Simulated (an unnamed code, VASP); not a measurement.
# ZnWO4 in two plane-wave programs

Aim: how closely do two programs agree when they are given the same cell, functional and k mesh? The cell is taken from a series of runs on this material, whose earlier steps may have relaxed, scaled, displaced or heated it; both programs get it as it stands.

Main program and level: unnamed code; plane waves, with VASP 6.6.1 beside it; PBE0.

## 1. Set-up

Symmetry: P2/c, No. 13, monoclinic system. Conventional cell: a = 4.699 Å, b = 5.729 Å, c = 4.937 Å, α = 90.00°, β = 90.61°, γ = 90.00°. Nearest to Zn lie 6 O at 2.03 to 2.23 Å. W has 6 O at 1.80 to 2.14 Å nearest. Nearest to O lie 2 W at 1.92 to 2.14 Å and 1 Zn at 2.03 Å. O has 1 W at 1.80 Å and 2 Zn at 2.09 to 2.23 Å nearest. Farther neighbours and most contacts between anions are not listed.

## 2. The unnamed code: single point, PBE0

The unnamed code runs on its default PAW (the set named soft_2) files.

A single point takes one fixed geometry, so differences don't come from the geometry; what else differs is listed under the comparison.

input.yaml reads:

```yaml
crystal:
  lattice:
    - [4.6986, 0.0, 0.0]
    - [0.0, 5.7293, 0.0]
    - [-0.052988409, 0.0, 4.9364156144]
  atoms:
    - { symbol: Zn, position: [0.5, 0.684, 0.25] }
    - { symbol: Zn, position: [0.5, 0.316, 0.75] }
    - { symbol: W, position: [0.0, 0.18258, 0.25] }
    - { symbol: W, position: [0.0, 0.81742, 0.75] }
    - { symbol: O, position: [0.2169, 0.1051, 0.9363] }
    - { symbol: O, position: [0.7831, 0.1051, 0.5637] }
    - { symbol: O, position: [0.7831, 0.8949, 0.0637] }
    - { symbol: O, position: [0.2169, 0.8949, 0.4363] }
    - { symbol: O, position: [0.2565, 0.3777, 0.3996] }
    - { symbol: O, position: [0.7435, 0.3777, 0.1004] }
    - { symbol: O, position: [0.7435, 0.6223, 0.6004] }
    - { symbol: O, position: [0.2565, 0.6223, 0.8996] }
kpoints:
  mp_grid: { grid: [4, 4, 4] }
  band_path:
    path:
      - [0.0, 0.0, 0.0]
      - [0.0, 0.5, 0.0]
      - [0.0, 0.5, 0.5]
      - [0.0, 0.0, 0.5]
      - [-0.5, 0.0, 0.5]
      - [-0.5, 0.5, 0.5]
      - [-0.5, 0.5, 0.0]
      - [-0.5, 0.0, 0.0]
    npoints: 1
hamiltonian:
  xc: pbe0
scf:
  occupations: { method: fixed }
  n_extra_bands: 8
output:
  eigenvalues: true
```

On the command line:

```sh
dft run input.yaml --threads 3 --pin off --max-ram 92160MiB --backend cuda --events-out ev --progress --plain --runs-dir out --devices 1 --max-vram 13GiB
```

Numbers of over 12 decimals in the logs are rounded to 6 here.

The program printed:

```text
scf.n_extra_bands = 8 over 50 filled bands (N_el = 100.0): the run solves 58 bands
GPUs: using 1 of 1 available (devices: 1).
Engine: dft, x86_64-unknown-linux-gnu
Pseudopotentials: kind: paw
Pseudopotential: Zn, paw, valence charge 12, recommended cutoff 420 eV (normal), Zn.paw
Pseudopotential: W, paw, valence charge 14, recommended cutoff 420 eV (normal), W.paw
Pseudopotential: O, paw, valence charge 6, recommended cutoff 420 eV (normal), O.paw
Functional definition: PBE0
  parameter a = 0.25
  parameter kappa = 0.804
  parameter beta = 0.066725
  exchange = (1 - a)*pbe_x(kappa = kappa, mu = beta*pi^2/3) + a*exact_x
  correlation = pbe_c(beta = beta)
davidson cushion auto → on  (no smearing: the cushion is to keep the highest requested band from converging to the state above it; pin scf.eigensolver.cushion to override)
device memory: the entry about to start is reckoned to put 2.6 GiB on a device that reports 48.5 GiB free (of which the cap on the GPU budget leaves the run 13.0 GiB)
GPU FFT provider: cuFFT
GPU libraries: cuBLAS 13.8.2, cuFFT 12.4.0, cuSOLVER 12.3.4
Crystal: 12 atoms, lattice volume = 132.887 Å³
Basis set: ecut = 420 eV, 2605 PW (Γ)
Bands: 58, of which v1, the nominal top of the filled ones, is band 50 counted from 1 (49 counted from 0)
Symmetry: 4 space group operations
Space group: P2/c (ITA 13), of the structure as read, at distance tolerance 5.1e-5 Å
k-points: 30 of 64
Non-local potential: Zn, projectors of the file, l = 0: 2, l = 1: 2, l = 2: 3, l = 3: 1
Non-local potential: W, projectors of the file, l = 0: 3, l = 1: 2, l = 2: 2, l = 3: 1
Non-local potential: O, projectors of the file, l = 0: 2, l = 1: 2, l = 2: 1
PAW form: soft (Blöchl's): semilocal exchange-correlation on the pseudo side does not see the compensation charge
PAW frozen core: Zn, regenerated for the run's functional, and the local potential with it (the file was generated under x = pbe(κ = 0.804, μ = 0.219515), c = pbe(β = 0.066725))
PAW frozen core: W, regenerated for the run's functional, and the local potential with it (the file was generated under x = pbe(κ = 0.804, μ = 0.219515), c = pbe(β = 0.066725))
PAW frozen core: O, regenerated for the run's functional, and the local potential with it (the file was generated under x = pbe(κ = 0.804, μ = 0.219515), c = pbe(β = 0.066725))
PAW one-centre angular grid: Zn, 590 points (default); XC on 64 Gauss nodes
PAW one-centre angular grid: W, 590 points (default); XC on 64 Gauss nodes
PAW one-centre angular grid: O, 110 points (default); XC on 64 Gauss nodes
Initial density: superposition of atomic densities (neutral atoms: chi_scale 0, normalization atom), corrected by the library's trained network
Initial wavefunctions: pseudopotential atomic-orbital guess
GPU buffer pool allocated for 46080 grid points (all kernels)
GPU transforms: local potential and band sums: pruned to the plane-wave sphere, on 32×40×36
Functional: x = pbe(κ = 0.804, μ = 0.219515), c = pbe(β = 0.066725), warm-up for x = 0.75 pbe(κ = 0.804, μ = 0.219515) + 0.25 exact, c = pbe(β = 0.066725)
SCF iter   1: F=—  HF=-31950.559971 eV  |F-HF|=—  |Δ(HF+E_count)|=         —  Δρ=5.12e-3  dr2=4.77e-2  ethr=1.77e-3  ⟨swp⟩=5.9  Hψ=7788  notcnv=0
preconditioner: auto → none  [insulator: Δε(μ)=3.045 eV  Ē_g=10.569 eV  n_scr=38 (ndim 8)  ℏωp=29.5 eV  f_vac=0.028]
SCF iter   2: F=—  HF=-31950.577051 eV  |F-HF|=—  |Δ(HF+E_count)|=   1.71e-2  Δρ=7.27e-3  dr2=1.16e-1  ethr=4.77e-5  ⟨swp⟩=4.2  Hψ=5722  notcnv=0  defer=3
iter 3 solved again at ethr=2.63e-6 eV; its pass at ethr=4.77e-5 eV (dr2=2.63e-3 eV) is discarded
SCF iter   3: F=—  HF=-31950.557567 eV  |F-HF|=—  |Δ(HF+E_count)|=   1.95e-2  Δρ=1.43e-3  dr2=2.66e-3  ethr=2.63e-6  ⟨swp⟩=2.9  Hψ=8279  notcnv=0
SCF iter   4: F=—  HF=-31950.557670 eV  |F-HF|=—  |Δ(HF+E_count)|=   1.03e-4  Δρ=9.56e-4  dr2=9.88e-4  ethr=2.63e-6  ⟨swp⟩=3.0  Hψ=4417  notcnv=0
SCF iter   5: F=-31950.557688 eV  HF=-31950.557672 eV  |F-HF|=1.62e-5  |Δ(HF+E_count)|=   2.06e-6  Δρ=3.52e-4  dr2=8.08e-5  ethr=9.88e-7  ⟨swp⟩=2.2  Hψ=3846  notcnv=0
SCF 1 stopped early in 5 iterations: F = -31950.557688 eV  dr2 = 8.08e-5
  greatest PAW one-centre occupation: 0.999 electrons in one spin orbital (limit 2), on the W atom at site 3 (counted from 0), in its partial waves of l = 0
device memory: the entry about to start is reckoned to put 3.0 GiB (of the 3.4 GiB reckoned in all, the device holds 0.4 GiB already) on a device that reports 48.2 GiB free (of which the cap on the GPU budget leaves the run 12.7 GiB)
GPU FFT provider: cuFFT
GPU libraries: cuBLAS 13.8.2, cuFFT 12.4.0, cuSOLVER 12.3.4
Initial density: handed on by an earlier stage of this run
Initial wavefunctions: those handed on with the density
GPU buffer pool allocated for 46080 grid points (all kernels)
GPU transforms: local potential and band sums: pruned to the plane-wave sphere, on 32×40×36
Functional: x = 0.75 pbe(κ = 0.804, μ = 0.219515) + 0.25 exact, c = pbe(β = 0.066725)
Exchange kernel: α = 0.2500, full range, Wigner–Seitz truncation, v(0) = 14229.9015 eV·Å³, q-mesh 4×4×4, nearest image of the exchange supercell L = 18.79 Å, pair-density grid 24×30×24, without the augmentation charges, whose exchange is taken in its separable form by FFT convolution over the k-point mesh (sized by the pseudopotential files, 32×40×36 at the most), smooth part of the exact exchange by density-matrix convolution in up to 5.80 GiB of GPU memory as planned if the GPU has room (build and FFT work areas not counted)
Frozen-core exchange: fock
SCF iter   1: F=—  HF=-31946.305896 eV  |F-HF|=—  |Δ(HF+E_count)|=         —  Δρ=2.16e-2  dr2=8.00e-1  ethr=8.08e-7  ⟨swp⟩=7.2  Hψ=9775  notcnv=0
preconditioner: auto → none  [insulator: Δε(μ)=5.535 eV  Ē_g=13.891 eV  n_scr=38 (ndim 8)  ℏωp=29.5 eV  f_vac=0.029]
SCF iter   2: F=—  HF=-31946.221290 eV  |F-HF|=—  |Δ(HF+E_count)|=   8.46e-2  Δρ=1.66e-2  dr2=6.08e-1  ethr=8.08e-7  ⟨swp⟩=6.1  Hψ=9157  notcnv=0
SCF iter   3: F=—  HF=-31946.095838 eV  |F-HF|=—  |Δ(HF+E_count)|=   1.25e-1  Δρ=4.77e-3  dr2=3.65e-2  ethr=8.08e-7  ⟨swp⟩=5.1  Hψ=8112  notcnv=0
SCF iter   4: F=—  HF=-31946.171923 eV  |F-HF|=—  |Δ(HF+E_count)|=   7.61e-2  Δρ=4.67e-3  dr2=2.44e-2  ethr=8.08e-7  ⟨swp⟩=4.9  Hψ=7275  notcnv=0
SCF iter   5: F=—  HF=-31946.166067 eV  |F-HF|=—  |Δ(HF+E_count)|=   5.86e-3  Δρ=1.30e-3  dr2=1.21e-3  ethr=8.08e-7  ⟨swp⟩=4.0  Hψ=6536  notcnv=0
SCF iter   6: F=—  HF=-31946.168339 eV  |F-HF|=—  |Δ(HF+E_count)|=   2.27e-3  Δρ=1.01e-3  dr2=1.40e-3  ethr=8.08e-7  ⟨swp⟩=4.4  Hψ=5227  notcnv=0  defer=6
SCF iter   7: F=—  HF=-31946.168037 eV  |F-HF|=—  |Δ(HF+E_count)|=   3.02e-4  Δρ=2.49e-4  dr2=9.26e-5  ethr=8.08e-7  ⟨swp⟩=3.0  Hψ=4618  notcnv=0
SCF iter   8: F=-31946.168013 eV  HF=-31946.168014 eV  |F-HF|=1.42e-6  |Δ(HF+E_count)|=   2.23e-5  Δρ=6.24e-5  dr2=1.16e-5  ethr=8.29e-8  ⟨swp⟩=3.0  Hψ=4158  notcnv=0
SCF 2 stopped early in 8 iterations: F = -31946.168013 eV  dr2 = 1.16e-5
  greatest PAW one-centre occupation: 0.998 electrons in one spin orbital (limit 2), on the W atom at site 3 (counted from 0), in its partial waves of l = 0
hybrid outer 1: dexx = +8.815e-2 eV, tail = 2.14e-4 eV
GPU FFT provider: cuFFT
GPU libraries: cuBLAS 13.8.2, cuFFT 12.4.0, cuSOLVER 12.3.4
GPU buffer pool allocated for 46080 grid points (all kernels)
GPU transforms: local potential and band sums: pruned to the plane-wave sphere, on 32×40×36
Exchange kernel: α = 0.2500, full range, Wigner–Seitz truncation, v(0) = 14229.9015 eV·Å³, q-mesh 4×4×4, nearest image of the exchange supercell L = 18.79 Å, pair-density grid 24×30×24, without the augmentation charges, whose exchange is taken in its separable form by FFT convolution over the k-point mesh (sized by the pseudopotential files, 32×40×36 at the most), smooth part of the exact exchange by density-matrix convolution in up to 5.80 GiB of GPU memory as planned if the GPU has room (build and FFT work areas not counted)
Frozen-core exchange: fock
SCF iter   1: F=—  HF=-31946.166060 eV  |F-HF|=—  |Δ(HF+E_count)|=         —  Δρ=1.13e-4  dr2=1.52e-5  ethr=1.07e-6  ⟨swp⟩=4.5  Hψ=3959  notcnv=0
preconditioner: auto → none  [insulator: Δε(μ)=5.164 eV  Ē_g=13.504 eV  n_scr=38 (ndim 8)  ℏωp=29.5 eV  f_vac=0.031]
iter 2 solved again at ethr=7.71e-10 eV; its pass at ethr=1.12e-8 eV (dr2=7.71e-7 eV) is discarded
SCF iter   2: F=—  HF=-31946.166061 eV  |F-HF|=—  |Δ(HF+E_count)|=   1.07e-6  Δρ=4.42e-5  dr2=1.41e-6  ethr=7.71e-10  ⟨swp⟩=2.0  Hψ=10058  notcnv=0
SCF iter   3: F=—  HF=-31946.166064 eV  |F-HF|=—  |Δ(HF+E_count)|=   3.31e-6  Δρ=3.17e-5  dr2=5.72e-7  ethr=7.71e-10  ⟨swp⟩=5.7  Hψ=6256  notcnv=0  defer=12
SCF iter   4: F=-31946.166064 eV  HF=-31946.166064 eV  |F-HF|=2.86e-8  |Δ(HF+E_count)|=   1.23e-7  Δρ=1.36e-5  dr2=8.36e-8  ethr=4.66e-10  ⟨swp⟩=2.1  Hψ=3843  notcnv=0
SCF 3 converged in 4 iterations: F = -31946.166064 eV  dr2 = 8.36e-8
hybrid outer 2: dexx = +4.458e-6 eV, tail = 2.90e-7 eV, Δε = 5.14e-3 eV (about 2.39e-4 eV left of the loop's levels)
the search or the solves at the SCF's close seem to have found levels that the self-consistency loop had missed (the run counts 1). By its estimate they hold under 1e-12 electrons; where the run keeps them, the occupations were computed again with them
device memory: the entry about to start is reckoned to put 0.9 GiB on a device that reports 54.7 GiB free (of which the cap on the GPU budget leaves the run 13.0 GiB)
NSCF: frozen V_eff on 8 k-points
hybrid SCF converged: 2 outer / 12 inner (+5 warm-up), last move |dexx| = 4.46e-6 eV, tail = 2.90e-7 eV
Stability not checked: this state was not tested for a lower state beside it, because the functional holds exact exchange (a hybrid, or Hartree-Fock), whose exchange loop this test does not read (fock_operator; see scf.lower_state_search)
Free energy (F): -31946.166064 eV
Frozen-core exchange: fock
Harris-Foulkes:  -31946.166064 eV  (|F-HF|=2.86e-8)
Internal energy: -31946.166064 eV  (E = F + TS)
E sigma→0 (E₀):  -31946.166064 eV
Fermi energy:    7.046377 eV
--- Per-component energies (eV) ---
  E_band       = -632.480885
  E_kinetic    = 2557.047654
  E_local      = -7870.684653  (includes V_loc(G=0)·N_el)
  E_nonlocal   = 1623.859172
  E_hartree    = 3000.334570
  E_xc         = -1070.686877
  E_vxc        = -1021.428179  (∫ρ·V_xc dr)
  E_exx        = -360.680693  (= α·E_x^exact, valence–valence)
  E_paw        = -22017.376689  (= ΣΔE_a)
  E_vpaw       = -1200.611275  (= ΣTr[D̂ρ^β])
  E_aug_tail   = 0.018614  (compensation charges beyond the density's cutoff)
  E_ewald      = -7803.074710
  E_core_change = -4.922453  (= ΣΔE_core)
  E_smearing   = -0.000000  (= −TS)
  E_closure    = -0.000000  (closes the sum)
  Σ components = -31946.166064   (vs F -31946.166064, Δ=0.00e0)
--- Band table (eV; the first three rows and the last of 30) ---
  k-point 0: bands = [... 46 lower, 6.2977, 6.6780, 6.7651, 6.8113, 12.6698, 13.1366, 13.1737, 13.1992, ... 4 higher]
  k-point 1: bands = [... 46 lower, 6.4196, 6.6029, 6.7988, 7.0263, 12.8305, 12.9107, 13.0388, 13.1107, ... 4 higher]
  k-point 2: bands = [... 46 lower, 6.5333, 6.5333, 6.9192, 6.9192, 12.7752, 12.7752, 13.1817, 13.1817, ... 4 higher]
  k-point 29: bands = [... 46 lower, 6.1129, 6.1129, 6.6852, 6.6852, 13.0249, 13.0249, 13.2832, 13.2832, ... 4 higher]
```

Wall time 50 s (1 × NVIDIA H100 80GB HBM3 (shared by up to 6 runs) with 3 threads of AMD EPYC 7R13 (Zen 3), shared host); peak memory 1.8 GiB.

[end of part 1 of 2]

[Lines on the potential files, build, host, timing and source positions are cut from VASP's logs without a mark.]

[Logs are printed without paths, hosts, clocks, repeated set-up lines and the standing remarks that a program may print on its own settings, such as how far it seeks lower states.]

[Hosts, paths, dates, database ids (printed as entryN), source tags and the programs' standing remarks are cut or masked in the printed files.]

[VASP runs that did not converge can be left out without a line of their own.]
